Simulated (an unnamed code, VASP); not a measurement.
# GaAs: VASP beside the unnamed code, part 2 of 2

Wanted: the spread between two codes on one cell, functional and k mesh. The structure shown is the end of the unnamed-code relaxation below.

VASP 6.6.1 and the unnamed code.

So far. Step 6 (VASP: single point, PBE, pair 2): The run ends at a pressure of 1.27 GPa, with forces up to 0.0015 eV/Å.

## Step 7: Side by side

What differs besides the data sets and the points named for the pairs above, as far as they apply: the data sets hold 28 valence electrons in the unnamed code (on its PAW soft_1 files) and 18 in VASP. Total energies have different zeros and are not compared.

Both answers:

```
              quantity  unnamed  VASP  difference
        pressure (GPa)    1.13   1.27       -0.15
gap on the k mesh (eV)   0.095  0.095       0.000
```

A gap on the mesh is an upper bound, since the band edges may lie between its points.

## Step 8: unnamed code: relaxation, PBE

This run makes the geometry at which the two programs are then compared. The cell compared in this pair holds 47.15 Å³, against 46.60 Å³ for the pair before.

The structure compared here is the end of the unnamed-code relaxation.

input.yaml

```yaml
crystal:
  lattice:
    - [-0.0143647359, 2.8585824445, 2.8729471804]
    - [2.8585824445, -0.0143647359, 2.8729471804]
    - [2.8442177086, 2.8442177086, 0.0]
  atoms:
    - { symbol: Ga, position: [0.0, 0.0, 0.0] }
    - { symbol: As, position: [0.75, 0.75, 0.75] }
  conventional_axes: [[0, 0, 1], [1, -1, 0], [1, 1, -1]]
kpoints:
  mp_grid: { grid: [12, 12, 12] }
hamiltonian:
  xc: pbe
  pseudopotentials: { kind: paw, paw: { folder: soft_1 } }
scf:
  occupations: { method: gaussian, width: 0.02 }
output:
  forces: true
  stress: true
  eigenvalues: true
relax:
  adjacent_minimum: "off"
  f_tol: 0.001
  max_steps: 60
  cell: { stress_tol: 0.01, fix: [a, angles] }
```

Run with:

```sh
> dft run input.yaml --threads 4 --pin off --max-ram 10240MiB --backend cpu --events-out ev --progress --plain --runs-dir out
```

Numbers of over 12 decimals in the logs are rounded to 6 here.

What it wrote:

```text
[...]
Crystal: 2 atoms, lattice volume = 46.951 Å³
Basis set: ecut = 420 eV, 933 PW (Γ), exchange–correlation on 60×60×54 points (8 copies of the dense FFT grid, shifted against one another)
Bands: 18, of which v1, the nominal top of the filled ones, is band 14 counted from 1 (13 counted from 0)
Symmetry: 4 space group operations
[...]
k-points: 280 of 1728 (time reversal used)
[...]
k-point 279: bands = [... 10 lower, -2.7673, 0.7187, 4.8214, 4.9337, 8.9191, 9.1368, 17.1805, 17.2239]
--- Relaxed structure (3 steps of the walk, 3 accepted, 1 SCFs on fresh bases) ---
[...]
cell:  # Å, volume = 47.1547 Å³
    - [-0.014633, 2.858850, 2.884854]
    - [2.858850, -0.014633, 2.884854]
    - [2.8442177086, 2.8442177086, 0.0]
  atoms:
    - { symbol: Ga, position: [0.000648243, 0.000648243, -0.000648243] }
    - { symbol: As, position: [0.749352, 0.749352, 0.750648] }
[key lines of the parts left out:]
SCF converged after 6 iterations
Free energy (F): -8639.871546 eV
Fermi energy:    7.493738 eV
P = ⅓ Tr σ = 0.3556 GPa (3.556 kbar)
```

Run time: 19 s. Hardware: 4 threads of Arm Neoverse V2, shared host; peak memory 0.58 GiB.

## Step 9: VASP: single point, PBE, pair 3

The same cell, functional, mesh and smearing now go to VASP, with its own data sets.

INCAR

```
SYSTEM = GaAs
PREC = Accurate
ENCUT = 500
EDIFF = 1E-06
NELM = 120
ISMEAR = 0
SIGMA = 0.02
LREAL = .FALSE.
ALGO = Normal
GGA = PE
NBANDS = 15
LORBIT = 11
LWAVE = .FALSE.
LCHARG = .FALSE.
ISIF = 2
LASPH = .TRUE.
GGA_COMPAT = .FALSE.
EFERMI = MIDGAP
KPAR = 2
```

POSCAR

```
GaAs
1.0
   -0.0146327646      2.8588504732      2.8848542369
    2.8588504732     -0.0146327646      2.8848542369
    2.8442177086      2.8442177086      0.0000000000
Ga As
1 1
Direct
    0.0006482429      0.0006482429      0.9993517571
    0.7493517571      0.7493517571      0.7506482429
```

KPOINTS

```
Automatic mesh
0
Gamma
12 12 12
0 0 0
```

Potentials, in the order of the species: Ga_d and As (PBE family, release 64).

Run with:

```sh
> mpirun -np 2 vasp_std
```

What it wrote:

```text
[... set-up lines as in an earlier step ...]
 entering main loop
       N       E                     dE             d eps       ncg     rms          rms(c)
DAV:   1     0.824697314453E+02    0.82470E+02   -0.88515E+03  8557   0.159E+03
DAV:   2    -0.187098542332E+01   -0.84341E+02   -0.80676E+02  9457   0.314E+02
DAV:   3    -0.832086044596E+01   -0.64499E+01   -0.64270E+01 10297   0.691E+01
DAV:   4    -0.842364475846E+01   -0.10278E+00   -0.10277E+00 10156   0.975E+00
[...]
DAV:  10    -0.827428336064E+01   -0.64452E-04   -0.68955E-05 11131   0.810E-02    0.288E-02
DAV:  11    -0.827433667340E+01   -0.53313E-04   -0.78196E-05  9639   0.669E-02    0.365E-03
DAV:  12    -0.827433703969E+01   -0.36630E-06   -0.11727E-06  8710   0.152E-02
   1 F= -.82743370E+01 E0= -.82743370E+01  d E =-.137517E-10
```

OUTCAR, selected parts (step 9):

```text
  Total        0.1972937      0.1972937      0.0390332      0.1579055      0.0000000      0.0000000
  in kB        6.7034515      6.7034515      1.3262314      5.3651585      0.0000000      0.0000000
  external PRESSURE =       4.9110448 kB  Pullay stress =       0.0000000 kB

 POSITION                                       TOTAL-FORCE (eV/Angst)
 -----------------------------------------------------------------------------------
      2.84422      2.84422      0.00374         0.000000      0.000000      0.001255
      4.26633      4.26633      4.32354         0.000000      0.000000     -0.001255
 -----------------------------------------------------------------------------------
    total drift:                               -0.000000     -0.000000      0.000103

  FREE ENERGIE OF THE ION-ELECTRON SYSTEM (eV)
  ---------------------------------------------------
  free  energy   TOTEN  =        -8.2743370397 eV

  energy  without entropy=       -8.2743370397  energy(sigma->0) =       -8.27433704

[... 1 part as in an earlier step ...]

[... 2 further parts left out ...]
[key lines of the parts left out:]
E-fermi :   3.6659
```

The run ends at a pressure of 0.49 GPa, with forces up to 0.0013 eV/Å.

## Step 10: Side by side

What differs besides the data sets and the points named for the pairs above, as far as they apply: the data sets hold 28 valence electrons in the unnamed code (on its PAW soft_1 files) and 18 in VASP. Total energies have different zeros and are not compared.

The two programs side by side:

```
              quantity  unnamed  VASP  difference
        pressure (GPa)    0.36   0.49       -0.14
gap on the k mesh (eV)   0.148  0.148       0.000
```

A gap on the mesh is an upper bound, since the band edges may lie between its points.

## Step 11: Results

```json
{"difference in gap on the k mesh (single point, PBE, pair 1)": "2.2e-4 eV", "difference in gap on the k mesh (single point, PBE, pair 2)": "1.7e-4 eV", "difference in gap on the k mesh (single point, PBE, pair 3)": "-2.0e-5 eV"}
```

What this shows: The difference in gap on the k mesh is 2.2e-4 eV (single point, PBE, pair 1), within the 0.08 eV picked in this series as the mark of a large difference. The data sets hold unlike numbers of valence electrons (28 in the unnamed code and 18 in VASP), so part of the differences may come from the potentials. 8 further pairs of this series are not shown here. How closely two codes agree says nothing of how well the functional describes the real material.

[Lines on the potential files, build, host, timing and source positions are cut from VASP's logs without a mark.]

[Logs are printed without paths, hosts, clocks, repeated set-up lines and the standing remarks that a program may print on its own settings, such as how far it seeks lower states.]

[Hosts, paths, dates, database ids (printed as entryN), source tags and the programs' standing remarks are cut or masked in the printed files.]

[VASP runs that did not converge can be left out without a line of their own.]
